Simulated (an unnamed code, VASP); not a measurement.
# ZrSe2: VASP beside the unnamed code, part 2 of 2

Aim: how closely do two programs agree when they are given the same cell, functional and k mesh? Of the first pair: The structure shown is the start of the unnamed-code relaxation below; VASP solves that cell, so the two are compared at the walk's first step.

VASP 6.6.1 and the unnamed code.

So far: The starting structure; the unnamed code: relaxation, PBE; VASP: single point, PBE, start cell, pair 1.

## (3) VASP: single point, PBE, start cell, pair 1 (continued)

Level of this step: PBE; plane waves and PAW (Zr_sv, Se) (VASP).

Numbers of over 12 decimals in the logs are rounded to 6 here.

OUTCAR, selected parts (step 3):

```text
ion  position               nearest neighbor table
   1  0.333  0.667  0.316-   3 2.64   2 2.64   2 2.64   3 2.64   3 2.64   2 2.64
   2  0.000  0.000  0.369-   1 2.64   1 2.64   1 2.64
   3  0.667  0.333  0.264-   1 2.64   1 2.64   1 2.64

  LATTYP: Found a hexagonal cell.
 ALAT       =     3.6553400000
 C/A-ratio  =     8.2443036763

 Subroutine GETGRP returns: Found 12 space group operations
 (whereof  6 operations were pure point group operations)

The static configuration has the point symmetry C_3v.
 The point group associated with its full space group is D_3d.

 Found     10 irreducible k-points:

   k-points           NKPTS =     10   k-points in BZ     NKDIM =     10   number of bands    NBANDS=     18

   dimension x,y,z NGX =    24 NGY =   24 NGZ =  200
   dimension x,y,z NGXF=    48 NGYF=   48 NGZF=  400

   ENCUT  =  400.0 eV  29.40 Ry    5.42 a.u.   5.96  5.96 49.14*2*pi/ulx,y,z

   NELECT =      24.0000    total number of electrons

 k-points in reciprocal lattice and weights: Automatic mesh
   0.00000000  0.00000000  0.00000000       0.016
   0.12500000  0.00000000  0.00000000       0.094
   0.25000000  0.00000000  0.00000000       0.094
   0.37500000 -0.00000000  0.00000000       0.094
   0.50000000  0.00000000  0.00000000       0.047
   0.12500000  0.12500000  0.00000000       0.094
   0.25000000  0.12500000  0.00000000       0.188
   0.37500000  0.12500000  0.00000000       0.188
   0.25000000  0.25000000  0.00000000       0.094
   0.37500000  0.25000000  0.00000000       0.094

 dipolmoment           0.000000      0.000000      0.000004 electrons x Angstroem

 average (electrostatic) potential at core
       1 -87.4166       2 -60.9470       3 -60.9470

 E-fermi :  -3.1022

 k-point     1 :       0.0000    0.0000    0.0000
  band No.  band energies     occupation
    ...
      8      -5.8529      2.00000
      9      -5.8529      2.00000
     10      -4.6901      2.00000
     11      -3.1665      1.56717
     12      -3.1665      1.56717
     13      -2.1254      0.00000
     14      -2.1254      0.00000
     15      -1.6703      0.00000
     16       1.3279      0.00000
     17       1.4725      0.00000
    ...

 k-point     2 :       0.1250    0.0000    0.0000
  band No.  band energies     occupation
    ...
      8      -6.3556      2.00000
      9      -5.7747      2.00000
     10      -4.4014      2.00000
     11      -4.2676      2.00000
     12      -3.7144      1.99999
     13      -2.1168      0.00000
     14      -1.5237      0.00000
     15      -1.2932      0.00000
     16       0.6793      0.00000
     17       1.3725      0.00000
    ...

 k-point     3 :       0.2500    0.0000    0.0000
  band No.  band energies     occupation
    ...
      8      -6.7633      2.00000
      9      -6.0516      2.00000
     10      -5.6864      2.00000
     11      -4.2359      2.00000
     12      -4.2358      2.00000
     13      -2.5315      0.00002
     14      -0.8712      0.00000
     15      -0.7569      0.00000
     16       0.6081      0.00000
     17       1.4103      0.00000
    ...

  Total        3.6612077      3.6612070      2.2766784      0.0000000      0.0000000      0.0000000
  in kB       16.8215898     16.8215866     10.4603051      0.0000000      0.0000000      0.0000000
  external PRESSURE =      14.7011605 kB  Pullay stress =       0.0000000 kB

  energy-cutoff  :      400.00
  volume of cell :      348.71
      direct lattice vectors                 reciprocal lattice vectors
     3.655340000  0.000000000  0.000000000     0.273572363  0.157947092  0.000000000
    -1.827670000  3.165617000  0.000000000     0.000000000  0.315894184  0.000000000
     0.000000000  0.000000000 30.135733000     0.000000000  0.000000000  0.033183198

 POSITION                                       TOTAL-FORCE (eV/Angst)
 -----------------------------------------------------------------------------------
     -0.00000      2.11041      9.53222        -0.000000      0.000000      0.000000
      0.00000      0.00000     11.11615        -0.000000     -0.000000      0.733306
      1.82767      1.05521      7.94829         0.000000     -0.000000     -0.733306
 -----------------------------------------------------------------------------------
    total drift:                                0.000000     -0.001257      0.000233

  FREE ENERGIE OF THE ION-ELECTRON SYSTEM (eV)
  ---------------------------------------------------
  free  energy   TOTEN  =       -19.4480404794 eV

  energy  without entropy=      -19.4440965437  energy(sigma->0) =      -19.44606851

 vacuum level on the upper side and lower side of the slab         2.133         2.133

 total charge
# of ion       s       p       d       tot
------------------------------------------
    1        2.177   6.023   1.536   9.736
    2        1.464   2.429   0.032   3.925
    3        1.464   2.429   0.032   3.925
--------------------------------------------------
tot          5.106  10.880   1.600  17.586

[... 3 further parts left out ...]
```

## (4) Comparison

Known differences besides the potentials themselves: the unnamed code cuts the interaction across the vacuum, VASP repeats the sheet with a dipole correction (LDIPOL); the data sets hold 44 valence electrons in the unnamed code (on its default PAW (the set named soft_2) files) and 24 in VASP; the cutoff is 420 eV in the unnamed code and 400 eV in VASP. Total energies have different zeros and are not compared.

Forces (eV/Å; atoms numbered as in POSCAR):

| atom | unnamed code x, y, z | VASP x, y, z |
| --- | --- | --- |
| Zr1 | 0.000, 0.000, 0.000 | 0.000, 0.000, 0.000 |
| Se2 | 0.000, 0.000, 0.709 | 0.000, 0.000, 0.733 |
| Se3 | 0.000, 0.000, -0.709 | 0.000, 0.000, -0.733 |

The forces differ by 11 meV/Å r.m.s., which is 3.3 % of the r.m.s. force of 0.346 eV/Å (both taken over all components). Where the cell holds vacuum, a pressure given here is an average over it and none of the material.

## (5) the unnamed code: relaxation, PBE

This run makes the geometry at which the two programs are then compared.

The structure compared here is the end of the unnamed-code relaxation.

This is the run of step 2 again, met here at its other cell.

## (6) VASP: single point, PBE, relaxed cell, pair 2

The same cell, functional, mesh and smearing now go to VASP, with its own data sets.

The input, INCAR:

```
SYSTEM = ZrSe2
PREC = Accurate
ENCUT = 400
EDIFF = 1E-06
NELM = 120
ISMEAR = -1
SIGMA = 0.05
LREAL = .FALSE.
ALGO = Normal
GGA = PE
NBANDS = 18
LASPH = .TRUE.
LORBIT = 11
LWAVE = .FALSE.
LCHARG = .FALSE.
ISIF = 2
LDIPOL = .TRUE.
IDIPOL = 3
DIPOL = 0.5 0.5 0.316
LVHAR = .TRUE.
GGA_COMPAT = .FALSE.
EFERMI = MIDGAP
NELMDL = -8
KPAR = 2
```

The input, POSCAR:

```
ZrSe2
1.0
    3.8009539186      0.0000000000      0.0000000000
   -1.9004769593      3.2917226521      0.0000000000
    0.0000000000      0.0000000000     30.1357331567
Zr Se
1 2
Direct
    0.3333333333      0.6666666667      0.3163095701
    0.0000000000      0.0000000000      0.3687715374
    0.6666666667      0.3333333333      0.2638476028
```

The input, KPOINTS:

```
Automatic mesh
0
Gamma
8 8 1
0 0 0
```

Potentials, in the order of the species: Zr_sv and Se (PBE family, release 64).

The run is started by

```
mpirun -np 2 vasp_std
```

What it wrote:

```text
[... set-up lines as in an earlier step ...]
 entering main loop
       N       E                     dE             d eps       ncg     rms          rms(c)
DAV:   1     0.131598694202E+03    0.13160E+03   -0.91591E+03   480   0.784E+02
DAV:   2    -0.356107113639E+01   -0.13516E+03   -0.13189E+03   480   0.183E+02
DAV:   3    -0.207784968672E+02   -0.17217E+02   -0.17181E+02   660   0.579E+01
DAV:   4    -0.212883889931E+02   -0.50989E+00   -0.50910E+00   540   0.861E+00
[...]
DAV:  23    -0.195905289007E+02   -0.41432E-05   -0.11264E-07   382   0.842E-04    0.152E-04
DAV:  24    -0.195905301769E+02   -0.12762E-05   -0.23479E-08   324   0.415E-04    0.184E-04
DAV:  25    -0.195905308003E+02   -0.62341E-06   -0.64030E-09   300   0.268E-04
   1 F= -.19590531E+02 E0= -.19590360E+02  d E =-.340875E-03
```

Hardware: 2 MPI ranks of Intel Xeon 6975P-C (Granite Rapids), shared host.

Parts of OUTCAR (step 6):

```text
  Total        0.0091057      0.0091057      0.0119116      0.0000000      0.0000000      0.0000000
  in kB        0.0386925      0.0386925      0.0506156      0.0000000      0.0000000      0.0000000
  external PRESSURE =       0.0426669 kB  Pullay stress =       0.0000000 kB

 POSITION                                       TOTAL-FORCE (eV/Angst)
 -----------------------------------------------------------------------------------
     -0.00000      2.19448      9.53222        -0.000000      0.000000      0.000000
      0.00000      0.00000     11.11320         0.000000      0.000000      0.017419
      1.90048      1.09724      7.95124         0.000000     -0.000000     -0.017419
 -----------------------------------------------------------------------------------
    total drift:                                0.000000     -0.000000      0.000022

  FREE ENERGIE OF THE ION-ELECTRON SYSTEM (eV)
  ---------------------------------------------------
  free  energy   TOTEN  =       -19.5905308003 eV

  energy  without entropy=      -19.5901899252  energy(sigma->0) =      -19.59036036

[... 1 part as in an earlier step ...]

[... 2 further parts left out ...]
[key lines of the parts left out:]
E-fermi :  -3.3784
```

## (7) Differences

What differs besides the data sets and the points named for the pairs above, as far as they apply: the data sets hold 44 valence electrons in the unnamed code (on its default PAW (the set named soft_2) files) and 24 in VASP. Total energies have different zeros and are not compared.

The two programs side by side:

| quantity | unnamed code | VASP | difference |
| --- | --- | --- | --- |
| gap on the k mesh (eV) | 0.507 | 0.506 | +0.001 |

The largest component of a force difference here is 18 meV/Å. A gap on the mesh is an upper bound, since the band edges may lie between its points. Where the cell holds vacuum, a pressure given here is an average over it and none of the material.

## (8) What came out

```json
{
 "r.m.s. force difference (single point, PBE, start cell, pair 1)": "3.3 % of the r.m.s. force",
 "difference in gap on the k mesh (single point, PBE, relaxed cell, pair 2)": "0.0010 eV",
 "r.m.s. force difference (single point, PBE, relaxed cell, pair 2)": "8.3 meV/Å"
}
```

What this shows: The r.m.s. force difference is 3.3 % of the r.m.s. force (single point, PBE, start cell, pair 1), beyond the 3 % picked in this series as the mark of a large difference. The data sets hold unlike numbers of valence electrons (44 in the unnamed code and 24 in VASP), so part of the differences may come from the potentials. Such differences can come from data sets, numerical settings and the points named under the comparisons, not from the functional's error against experiment.

[Lines on the potential files, build, host, timing and source positions are cut from VASP's logs without a mark.]

[Logs are printed without paths, hosts, clocks, repeated set-up lines and the standing remarks that a program may print on its own settings, such as how far it seeks lower states.]

[Hosts, paths, dates, database ids (printed as entryN), source tags and the programs' standing remarks are cut or masked in the printed files.]

[VASP runs that did not converge can be left out without a line of their own.]
